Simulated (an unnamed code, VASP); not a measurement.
**Hf3Pt7 in two plane-wave programs**

Aim: how closely do two programs agree when they are given the same cell, functional and k mesh?

Main program and level: unnamed code; plane waves, with VASP 6.6.1 beside it; single point at PBE.

## (1) The structure

The cell holds 10 atoms: 3 Hf and 7 Pt. Cell: a = 4.002 Å, b = 4.002 Å, c = 23.005 Å, α = 90.0°, β = 90.0°, γ = 90.0°. It derives from HfPt3. The (1 0 0) slab of HfPt3, cut from the database cell (so at first; earlier steps may have moved the atoms). Vacuum lies along c.

As a file:

```cif
data_structure
_symmetry_space_group_name_H-M 'P 1'
_symmetry_Int_Tables_number 1
_cell_length_a 4.0025
_cell_length_b 4.0025
_cell_length_c 23.0049
_cell_angle_alpha 90.000
_cell_angle_beta 90.000
_cell_angle_gamma 90.000
_cell_volume 368.53
loop_
_atom_site_label
_atom_site_type_symbol
_atom_site_fract_x
_atom_site_fract_y
_atom_site_fract_z
_atom_site_occupancy
Hf1 Hf 0.00000 0.00000 0.32602 1
Hf2 Hf 0.00000 0.00000 0.50129 1
Hf3 Hf 0.00000 0.00000 0.67711 1
Pt4 Pt 0.50000 0.50000 0.32602 1
Pt5 Pt 0.50000 0.00000 0.41301 1
Pt6 Pt 0.00000 0.50000 0.41301 1
Pt7 Pt 0.50000 0.50000 0.50115 1
Pt8 Pt 0.50000 0.00000 0.58954 1
Pt9 Pt 0.00000 0.50000 0.58954 1
Pt10 Pt 0.50000 0.50000 0.67497 1
```

## (2) VASP: single point, PBE

With cell and atoms fixed, the geometry can't cause a difference; cores, projectors, grids and the points listed under the comparison can.

Lines of VASP's logs that name or quote its potential files are left out.

File INCAR:

```
SYSTEM = Hf3Pt7
PREC = Normal
ENCUT = 300
EDIFF = 1E-06
NELM = 120
ISMEAR = 1
SIGMA = 0.1
LREAL = .FALSE.
ALGO = Fast
GGA = PE
NBANDS = 65
LORBIT = 11
LWAVE = .FALSE.
LCHARG = .TRUE.
IDIPOL = 3
LDIPOL = .TRUE.
DIPOL = 0.5 0.5 0.501
LVHAR = .TRUE.
LVACPOTAV = .TRUE.
LELF = .TRUE.
NEDOS = 1500
```

File POSCAR:

```
Hf3Pt7
1.0
    4.0024500600      0.0000000000      0.0000000000
    0.0000000000      4.0024500600      0.0000000000
    0.0000000000      0.0000000000     23.0049001200
Hf Pt
3 7
Direct
    0.0000000000      0.0000000000      0.3260175000
    0.0000000000      0.0000000000      0.5012872315
    0.0000000000      0.0000000000      0.6771056019
    0.5000000000      0.5000000000      0.3260175000
    0.5000000000      0.0000000000      0.4130087500
    0.0000000000      0.5000000000      0.4130087500
    0.5000000000      0.5000000000      0.5011479879
    0.5000000000      0.0000000000      0.5895390478
    0.0000000000      0.5000000000      0.5895390478
    0.5000000000      0.5000000000      0.6749702347
```

File KPOINTS:

```
Automatic mesh
0
Gamma
5 5 1
0 0 0
```

The projector-augmented-wave data sets are Hf and Pt (PBE family, release 64).

Started as:

```
> mpirun -np 2 vasp_std
```

Numbers of over 12 decimals in the logs are rounded to 6 here.

The program printed:

```text
[banner, memory and clock lines left out]
running    2 mpi-ranks, on    1 nodes
 distrk:  each k-point on    2 cores,    1 groups
 distr:  one band on    1 cores,    2 groups

 POSCAR found type information on POSCAR HfPt
 POSCAR found :  2 types and      10 ions
 LDA part: xc-table for (Slater+PW92), standard interpolation
|                                                                             |
|           W    W    AA    RRRRR   N    N  II  N    N   GGGG   !!!           |
|           W    W   A  A   R    R  NN   N  II  NN   N  G    G  !!!           |
|           W    W  A    A  R    R  N N  N  II  N N  N  G       !!!           |
|           W WW W  AAAAAA  RRRRR   N  N N  II  N  N N  G  GGG   !            |
|           WW  WW  A    A  R   R   N   NN  II  N   NN  G    G                |
|           W    W  A    A  R    R  N    N  II  N    N   GGGG   !!!           |
|                                                                             |
|     The number of bands has been changed from the values supplied in        |
|     The orbitals not found in the WAVECAR file will be initialized with     |
|     random numbers, which is usually adequate. For correlated               |
|     calculations, however, you should redo the groundstate calculation.     |
|     I found NBANDS = 65. Now, NBANDS = 66.                                  |
|                                                                             |

 POSCAR, INCAR and KPOINTS ok, starting setup
 FFT: planning ... GRIDC
 FFT: planning ... GRID_SOFT
 FFT: planning ... GRID
 WAVECAR not read
 entering main loop
       N       E                     dE             d eps       ncg     rms          rms(c)
DAV:   1     0.336219746081E+03    0.33622E+03   -0.25786E+04   800   0.680E+02
DAV:   2    -0.630276461799E+02   -0.39925E+03   -0.35910E+03   996   0.181E+02
DAV:   3    -0.839572613816E+02   -0.20930E+02   -0.20226E+02   960   0.401E+01
DAV:   4    -0.843901422073E+02   -0.43288E+00   -0.43101E+00  1032   0.589E+00
DAV:   5    -0.844015102102E+02   -0.11368E-01   -0.11355E-01   992   0.911E-01    0.303E+01
RMM:   6    -0.809172497725E+02    0.34843E+01   -0.44674E+00   808   0.747E+00    0.155E+01
RMM:   7    -0.805021104290E+02    0.41514E+00   -0.39748E+00   940   0.592E+00    0.489E+00
RMM:   8    -0.801753448499E+02    0.32677E+00   -0.13340E+00   874   0.333E+00    0.359E+00
RMM:   9    -0.799310379176E+02    0.24431E+00   -0.23659E-01   885   0.118E+00    0.260E+00
RMM:  10    -0.798132955961E+02    0.11774E+00   -0.41551E-02   873   0.556E-01    0.152E+00
RMM:  11    -0.798160226726E+02   -0.27271E-02   -0.57498E-02   902   0.793E-01    0.587E-01
RMM:  12    -0.798065975053E+02    0.94252E-02   -0.12750E-02   899   0.362E-01    0.249E-01
RMM:  13    -0.798041123071E+02    0.24852E-02   -0.21243E-03   945   0.116E-01    0.100E-01
RMM:  14    -0.798040627874E+02    0.49520E-04   -0.50659E-04   976   0.567E-02    0.578E-02
[...]
RMM:  19    -0.798041411685E+02   -0.63267E-04   -0.10105E-05   851   0.613E-03    0.526E-03
RMM:  20    -0.798041919720E+02   -0.50804E-04   -0.10590E-05   851   0.598E-03    0.319E-03
RMM:  21    -0.798042547863E+02   -0.62814E-04   -0.48390E-06   764   0.475E-03    0.287E-03
RMM:  22    -0.798042773469E+02   -0.22561E-04   -0.69132E-07   632   0.208E-03    0.134E-03
RMM:  23    -0.798043020005E+02   -0.24654E-04   -0.37350E-07   615   0.147E-03    0.100E-03
RMM:  24    -0.798043194901E+02   -0.17490E-04   -0.32371E-07   548   0.113E-03    0.735E-04
RMM:  25    -0.798043257293E+02   -0.62393E-05   -0.25754E-07   520   0.989E-04    0.367E-04
RMM:  26    -0.798043265131E+02   -0.78380E-06   -0.40324E-08   350   0.601E-04
|                                                                             |
|           W    W    AA    RRRRR   N    N  II  N    N   GGGG   !!!           |
|           W    W   A  A   R    R  NN   N  II  NN   N  G    G  !!!           |
|           W    W  A    A  R    R  N N  N  II  N N  N  G       !!!           |
|           W WW W  AAAAAA  RRRRR   N  N N  II  N  N N  G  GGG   !            |
|           WW  WW  A    A  R   R   N   NN  II  N   NN  G    G                |
|           W    W  A    A  R    R  N    N  II  N    N   GGGG   !!!           |
|                                                                             |
|     Did not find any points to average over, which means that no vacuum     |
|     field-free region was found. Please increase the size of  your cell     |
|     in the dimension of the dipole correction to obtain accurate            |
|     workfunction values.                                                    |
|                                                                             |

   1 F= -.79804327E+02 E0= -.79804169E+02  d E =-.473556E-03
```

From OUTCAR (step 2):

```text
ion  position               nearest neighbor table
   1  0.000  0.000  0.326-   5 2.83   6 2.83   6 2.83   5 2.83   4 2.83   4 2.83   4 2.83   4 2.83

  LATTYP: Found a simple tetragonal cell.
 ALAT       =     4.0024500600
 C/A-ratio  =     5.7477044748

 Subroutine GETGRP returns: Found  8 space group operations
 (whereof  8 operations were pure point group operations)

The static configuration has the point symmetry C_4v.

 Found      6 irreducible k-points:

   k-points           NKPTS =      6   k-points in BZ     NKDIM =      6   number of bands    NBANDS=     66

   dimension x,y,z NGX =    18 NGY =   18 NGZ =   98
   dimension x,y,z NGXF=    36 NGYF=   36 NGZF=  196

   ENCUT  =  300.0 eV  22.05 Ry    4.70 a.u.   5.65  5.65 32.49*2*pi/ulx,y,z

   NELECT =      82.0000    total number of electrons

 k-points in reciprocal lattice and weights: Automatic mesh
   0.00000000  0.00000000  0.00000000       0.040
   0.20000000  0.00000000  0.00000000       0.160
   0.40000000  0.00000000  0.00000000       0.160
   0.20000000  0.20000000  0.00000000       0.160
   0.40000000  0.20000000  0.00000000       0.320
   0.40000000  0.40000000  0.00000000       0.160

 dipolmoment           0.000000      0.000000     -0.007865 electrons x Angstroem

 average (electrostatic) potential at core
       1 -40.7015       2 -40.3751       3 -40.7081       4 -72.0125       5 -72.6478
       6 -72.6478       7 -72.6353       8 -72.6477       9 -72.6477      10 -72.0477

 E-fermi :   2.0117

 k-point     1 :       0.0000    0.0000    0.0000
  band No.  band energies     occupation
    ...
     36       1.2018      2.00000
     37       1.2018      2.00000
     38       1.7035      2.00012
     39       1.7049      2.00013
     40       1.7310      2.00053
     41       2.7715     -0.00000
     42       2.7715     -0.00000
     43       2.9400     -0.00000
     44       3.4122     -0.00000
     45       3.4630     -0.00000
    ...

 k-point     2 :       0.2000    0.0000    0.0000
  band No.  band energies     occupation
    ...
     36       0.6365      2.00000
     37       0.7750      2.00000
     38       0.8521      2.00000
     39       1.2212      2.00000
     40       1.3367      2.00000
     41       2.3587     -0.00001
     42       2.5523     -0.00000
     43       3.0022     -0.00000
     44       3.1465     -0.00000
     45       3.3974     -0.00000
    ...

 k-point     3 :       0.4000    0.0000    0.0000
  band No.  band energies     occupation
    ...
     38       0.2983      2.00000
     39       0.3491      2.00000
     40       1.0679      2.00000
     41       1.2887      2.00000
     42       1.3403      2.00000
     43       2.6773     -0.00000
     44       2.7662     -0.00000
     45       2.9672     -0.00000
     46       3.1173     -0.00000
     47       3.1247     -0.00000
    ...

  Total       -7.2277536     -7.2277536     -0.8064265      0.0000000      0.0000000      0.0000000
  in kB      -31.4225717    -31.4225717     -3.5059294      0.0000000      0.0000000      0.0000000
  external PRESSURE =     -22.1170242 kB  Pullay stress =       0.0000000 kB

  energy-cutoff  :      300.00
  volume of cell :      368.53
      direct lattice vectors                 reciprocal lattice vectors
     4.002450060  0.000000000  0.000000000     0.249846965  0.000000000  0.000000000
     0.000000000  4.002450060  0.000000000     0.000000000  0.249846965  0.000000000
     0.000000000  0.000000000 23.004900120     0.000000000  0.000000000  0.043469000

 POSITION                                       TOTAL-FORCE (eV/Angst)
 -----------------------------------------------------------------------------------
      0.00000      0.00000      7.50000         0.000000      0.000000     -0.149707
      0.00000      0.00000     11.53206         0.000000      0.000000      0.003190
      0.00000      0.00000     15.57675         0.000000      0.000000      0.006612
      2.00123      2.00123      7.50000         0.000000      0.000000      0.291029
      2.00123      0.00000      9.50123         0.000000      0.000000     -0.080953
      0.00000      2.00123      9.50123        -0.000000     -0.000000     -0.080953
      2.00123      2.00123     11.52886         0.000000      0.000000      0.022780
      2.00123      0.00000     13.56229         0.000000      0.000000     -0.012569
      0.00000      2.00123     13.56229        -0.000000     -0.000000     -0.012569
      2.00123      2.00123     15.52762         0.000000      0.000000      0.013139
 -----------------------------------------------------------------------------------
    total drift:                                0.000000      0.000000     -0.000956

  FREE ENERGIE OF THE ION-ELECTRON SYSTEM (eV)
  ---------------------------------------------------
  free  energy   TOTEN  =       -79.8043265131 eV

  energy  without entropy=      -79.8038529571  energy(sigma->0) =      -79.80416866

 vacuum level on the upper side and lower side of the slab         6.519         6.610

 total charge
# of ion       s       p       d       tot
------------------------------------------
    1        0.572   0.462   1.811   2.845
    2        0.580   0.618   1.981   3.178
    3        0.570   0.459   1.806   2.834
    4        0.748   0.446   8.075   9.269
    5        0.684   0.609   8.076   9.368
    6        0.684   0.609   8.076   9.368
    7        0.681   0.601   8.088   9.370
    8        0.684   0.612   8.076   9.372
    9        0.684   0.612   8.076   9.372
   10        0.749   0.465   8.072   9.285
--------------------------------------------------
tot          6.634   5.493  62.136  74.263

[... 3 further parts left out ...]
```

The data set Hf keeps the semicore shell frozen, which is cheaper and a little less accurate.

[end of part 1 of 2]

[Lines on the potential files, build, host, timing and source positions are cut from VASP's logs without a mark.]

[Logs are printed without paths, hosts, clocks, repeated set-up lines and the standing remarks that a program may print on its own settings, such as how far it seeks lower states.]

[Hosts, paths, dates, database ids (printed as entryN), source tags and the programs' standing remarks are cut or masked in the printed files.]
